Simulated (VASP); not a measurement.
# SrMg (P4mm) in VASP: single point with r2SCAN

Aim: the single point of SrMg with r2SCAN.

All numbers are computed with VASP 6.6.1; they aren't measurements. Logs are shortened: lines on timing, memory, paths and dates and some standing lists are left out, and cuts for length are marked.

## (1) The cell of the first run

Symmetry: P4mm, No. 99, tetragonal system. Conventional cell: a = 3.900 Å, b = 3.900 Å, c = 3.900 Å, α = 90.00°, β = 90.00°, γ = 90.00°. Sr (site symmetry 4mm) has 8 Mg at 3.34 to 3.41 Å and 6 Sr at 3.90 Å within 4.4 Å. Mg (site symmetry 4mm) has 8 Sr at 3.34 to 3.41 Å and 6 Mg at 3.90 Å within 4.4 Å.

## (2) Single point, r2SCAN

File POSCAR:

```
SrMg
1.0
    3.9000000000      0.0000000000      0.0000000000
    0.0000000000      3.9000000000      0.0000000000
    0.0000000000      0.0000000000      3.9000000000
Sr Mg
1 1
Direct
    0.4839743590      0.5000000000      0.5000000000
    0.0000000000      0.0000000000      0.0000000000
```

File INCAR.step1:

```
SYSTEM = SrMg
PREC = Accurate
ENCUT = 520
ISMEAR = 0
SIGMA = 0.15
LREAL = .False.
LASPH = .True.
NELM = 60
NBANDS = 13
GGA = PE
ALGO = Normal
EDIFF = 1E-4
LWAVE = .True.
LCHARG = .False.
```

File INCAR.step2:

```
SYSTEM = SrMg
PREC = Accurate
ENCUT = 520
EDIFF = 1E-6
ISMEAR = 0
SIGMA = 0.15
LREAL = .False.
LASPH = .True.
NELM = 60
ALGO = Normal
ISIF = 2
LWAVE = .False.
LCHARG = .False.
METAGGA = R2SCAN
LMIXTAU = .True.
NBANDS = 13
ISTART = 1
```

File KPOINTS:

```
regular mesh
0
Gamma
  12 12 12
  0 0 0
```

Potentials or basis: VASP PAW PBE potentials, release 64 (Sr_sv, Mg).

Run with:

```console
> cat potpaw_PBE.64/Sr_sv/POTCAR potpaw_PBE.64/Mg/POTCAR > POTCAR
> cp INCAR.step1 INCAR
> mpirun -np 1 vasp_std > vasp.out
> cp INCAR.step2 INCAR
> mpirun -np 1 vasp_std > vasp.out
```

OUTCAR:

```text
SYSTEM = SrMg
   PREC = Accurate
   ENCUT = 520
   EDIFF = 1E-6
   ISMEAR = 0
   LREAL = .False.
   LASPH = .True.
   NELM = 60
   ISIF = 2
   METAGGA = R2SCAN
   ISTART = 1

 ion  position               nearest neighbor table
   1  0.484  0.500  0.500-   2 3.34   2 3.34   2 3.34   2 3.34   2 3.41   2 3.41   2 3.41   2 3.41

   2  0.000  0.000  0.000-   1 3.34   1 3.34   1 3.34   1 3.34   1 3.41   1 3.41   1 3.41   1 3.41

  LATTYP: Found a simple cubic cell.
 ALAT       =     3.9000000000

  Lattice vectors:

 A1 = (   3.9000000000,   0.0000000000,   0.0000000000)
 A2 = (   0.0000000000,   3.9000000000,   0.0000000000)
 A3 = (   0.0000000000,   0.0000000000,   3.9000000000)

Analysis of symmetry for initial positions (statically):
=====================================================================
 Subroutine PRICEL returns:
 Original cell was already a primitive cell.

 Routine SETGRP: Setting up the symmetry group for a
 simple cubic supercell.

 Subroutine GETGRP returns: Found  8 space group operations
 (whereof  8 operations were pure point group operations)
 out of a pool of 48 trial point group operations.

The static configuration has the point symmetry C_4v.

Analysis of symmetry for dynamics (positions and initial velocities):
=====================================================================
 Subroutine PRICEL returns:
 Original cell was already a primitive cell.

 Routine SETGRP: Setting up the symmetry group for a
 simple cubic supercell.

 Subroutine GETGRP returns: Found  8 space group operations
 (whereof  8 operations were pure point group operations)
 out of a pool of 48 trial point group operations.

The dynamic configuration has the point symmetry C_4v.

 Subroutine INISYM returns: Found  8 space group operations
 (whereof  8 operations are pure point group operations),
 and found     1 'primitive' translations

----------------------------------------------------------------------------------------

                                     Primitive cell

  volume of cell :      59.3190

  direct lattice vectors                    reciprocal lattice vectors
     3.900000000  0.000000000  0.000000000     0.256410256  0.000000000  0.000000000
     0.000000000  3.900000000  0.000000000     0.000000000  0.256410256  0.000000000
     0.000000000  0.000000000  3.900000000     0.000000000  0.000000000  0.256410256

  length of vectors
     3.900000000  3.900000000  3.900000000     0.256410256  0.256410256  0.256410256

[... 90 lines left out ...]
   PSTRESS=    0.0 pullay stress
   NELECT =      12.0000    total number of electrons
   NUPDOWN=      -1.0000    fix difference up-down
   EMIN   =  10.00;   EMAX   =-10.00  energy-range for DOS
   EFERMI =   0.00;   METHOD = LEGACY
   ISMEAR =     0;   SIGMA  =   0.15  broadening in eV -4-tet -1-fermi 0-gaus
   EFERMI_NEDOS =   21; number of points for ismear=-14 and -15
   IALGO  =     38    algorithm
   IMIX   =      4    mixing-type and parameters
     AMIX     =   0.40;   BMIX     =  1.00
     AMIX_MAG =   1.60;   BMIX_MAG =  1.00
  volume/ion in A,a.u.               =      29.66       200.15
  Fermi-wavevector in a.u.,A,eV,Ry     =   0.961031  1.816085 12.566071  0.923580
  Thomas-Fermi vector in A             =   2.090367
   LORBIT       =      0    0 simple, 1 ext, 2 COOP (PROOUT), +10 PAW based schemes
   METAGGA = R2SCAN    functional components
   LHFCALC =     F    Hartree Fock is set to
   AEXX    =    0.0000 exact exchange contribution
   IVDW    =     0    specifies the selected vdW correction
   LEPSILON=     F    determine dielectric tensor
   LRPA    =     F    only Hartree local field effects (RPA)
 non-spin polarized calculation
 Gauss-broadening in eV      SIGMA  =   0.15
  energy-cutoff  :      520.00
  volume of cell :       59.32
 maximum number of plane-waves:      1628
 NGX is ok and might be reduce to    30
   NGX = 15   NGY = 15   NGZ = 15

 number of electron      12.0000000 magnetization

 Free energy of the ion-electron system (eV)
  ---------------------------------------------------
  ext. energy  EPLUGINS =         0.00000000
  ---------------------------------------------------
  free energy    TOTEN  =       -19.09031060 eV

  energy without entropy =      -19.07406015  energy(sigma->0) =      -19.08218538

 E-fermi :   2.7755     XC(G=0):  -9.1388

 val. band max:        2.7517488678   @ k =   0.0833   0.2500   0.0833
 cond. band min:       2.8154949649   @ k =   0.5000   0.5000   0.0833
 fundamental gap:      0.0637460971
 Fermi energy:         2.7755444290

 k-point     1 :       0.0000    0.0000    0.0000
  band No.  band energies     occupation
      1     -34.1350      2.00000
      2     -15.4718      2.00000
      3     -15.4718      2.00000
      4     -15.4717      2.00000
      5      -2.7265      2.00000
      6       3.6278      0.00000
      7       3.6280      0.00000
      8       7.5073      0.00000
      9       7.5073      0.00000
     10       7.5184      0.00000
     11       8.3809      0.00000
     12       8.3906      0.00000
     13       8.3906      0.00000
[... 354 lines left out ...]
  band No.  band energies     occupation
      1     -34.1203      2.00000
      2     -15.6989      2.00000
      3     -15.4697      2.00000
      4     -15.4482      2.00000
      5      -1.2871      2.00000
      6       1.9028      2.00000
      7       4.3254      0.00000
      8       5.5576      0.00000
      9       5.7848      0.00000
     10       8.3363      0.00000
     11       8.4326      0.00000
     12       9.5201      0.00000
     13      10.1503      0.00000

 [... further k-points ...]

------------------------ aborting loop because EDIFF is reached ----------------------------------------

  FORCE on cell =-STRESS in cart. coord.  units (eV):
  Direction    XX          YY          ZZ          XY          YZ          ZX
  --------------------------------------------------------------------------------------
  -------------------------------------------------------------------------------------
  Total        2.4512827      2.4756502      2.4756502      0.0000000      0.0000000      0.0000000
  in kB       66.2079543     66.8661079     66.8661079      0.0000000      0.0000000      0.0000000
  external PRESSURE =      66.6467233 kB  Pullay stress =       0.0000000 kB

 VOLUME and BASIS-vectors are now :
 -----------------------------------------------------------------------------
  energy-cutoff  :      520.00
  volume of cell :       59.32
      direct lattice vectors                 reciprocal lattice vectors
     3.900000000  0.000000000  0.000000000     0.256410256  0.000000000  0.000000000
     0.000000000  3.900000000  0.000000000     0.000000000  0.256410256  0.000000000
     0.000000000  0.000000000  3.900000000     0.000000000  0.000000000  0.256410256

 POSITION                                       TOTAL-FORCE (eV/Angst)
 -----------------------------------------------------------------------------------
      1.88750      1.95000      1.95000         0.221580      0.000000     -0.000000
      0.00000      0.00000      0.00000        -0.221580     -0.000000      0.000000
 -----------------------------------------------------------------------------------
    total drift:                               -0.000152     -0.000000      0.000000

  FREE ENERGIE OF THE ION-ELECTRON SYSTEM (eV)
  ---------------------------------------------------
  free  energy   TOTEN  =       -19.0903105986 eV

  energy  without entropy=      -19.0740601534  energy(sigma->0) =      -19.08218538
```

OUTCAR.step1:

```text
SYSTEM = SrMg
   PREC = Accurate
   ENCUT = 520
   ISMEAR = 0
   LREAL = .False.
   LASPH = .True.
[... 607 lines left out ...]
      1.88750      1.95000      1.95000         0.204959      0.000000      0.000000
      0.00000      0.00000      0.00000        -0.204959     -0.000000     -0.000000
 -----------------------------------------------------------------------------------
    total drift:                               -0.000361     -0.000000      0.000000

  FREE ENERGIE OF THE ION-ELECTRON SYSTEM (eV)
  ---------------------------------------------------
  free  energy   TOTEN  =        -3.0262615705 eV

  energy  without entropy=       -3.0092785146  energy(sigma->0) =       -3.01777004
```

OSZICAR.step1:

```text
N       E                     dE             d eps       ncg     rms          rms(c)
DAV:   1     0.448496147472E+02    0.44850E+02   -0.57206E+03  5176   0.772E+02
DAV:   2    -0.373746721775E+00   -0.45223E+02   -0.44020E+02  6604   0.162E+02
DAV:   3    -0.295561055885E+01   -0.25819E+01   -0.25655E+01  8453   0.297E+01
DAV:   4    -0.304921794256E+01   -0.93607E-01   -0.93550E-01  6495   0.393E+00
DAV:   5    -0.305082072476E+01   -0.16028E-02   -0.16027E-02  7528   0.464E-01    0.181E+01
DAV:   6    -0.303400746833E+01    0.16813E-01   -0.15974E-02  6014   0.103E+00    0.102E+01
DAV:   7    -0.302644880311E+01    0.75587E-02   -0.25218E-02  5821   0.130E+00    0.377E-01
DAV:   8    -0.302624007336E+01    0.20873E-03   -0.19850E-03  8020   0.255E-01    0.847E-02
DAV:   9    -0.302626157047E+01   -0.21497E-04   -0.24051E-05  4143   0.384E-02
   1 F= -.30262616E+01 E0= -.30177700E+01  d E =-.169831E-01
```

Wall time 2.7 min (1 thread of Intel Xeon 6975P-C (Granite Rapids), shared host); peak memory 0.31 GiB.

What came out:

* Free energy: -19.0903 eV
* Pressure: 6.7 GPa
* Largest force: 0.222 eV/Å
* Band gap on the k mesh: zero (bands 6 and 7 overlap by 1.73 eV)

Forces on the atoms (eV/Å):
```
Sr   0.222  0.000  0.000
Mg  -0.222  0.000  0.000
```

Caveat: the cell differs from its parent crystal (all Sr atoms moved +0.062 Å, as atom 1 towards its neighbour atom 1 (Sr) at 3.900 Å); the cell stands under pressure; the PAW data sets were made with another functional, which shifts forces and pressure a little.
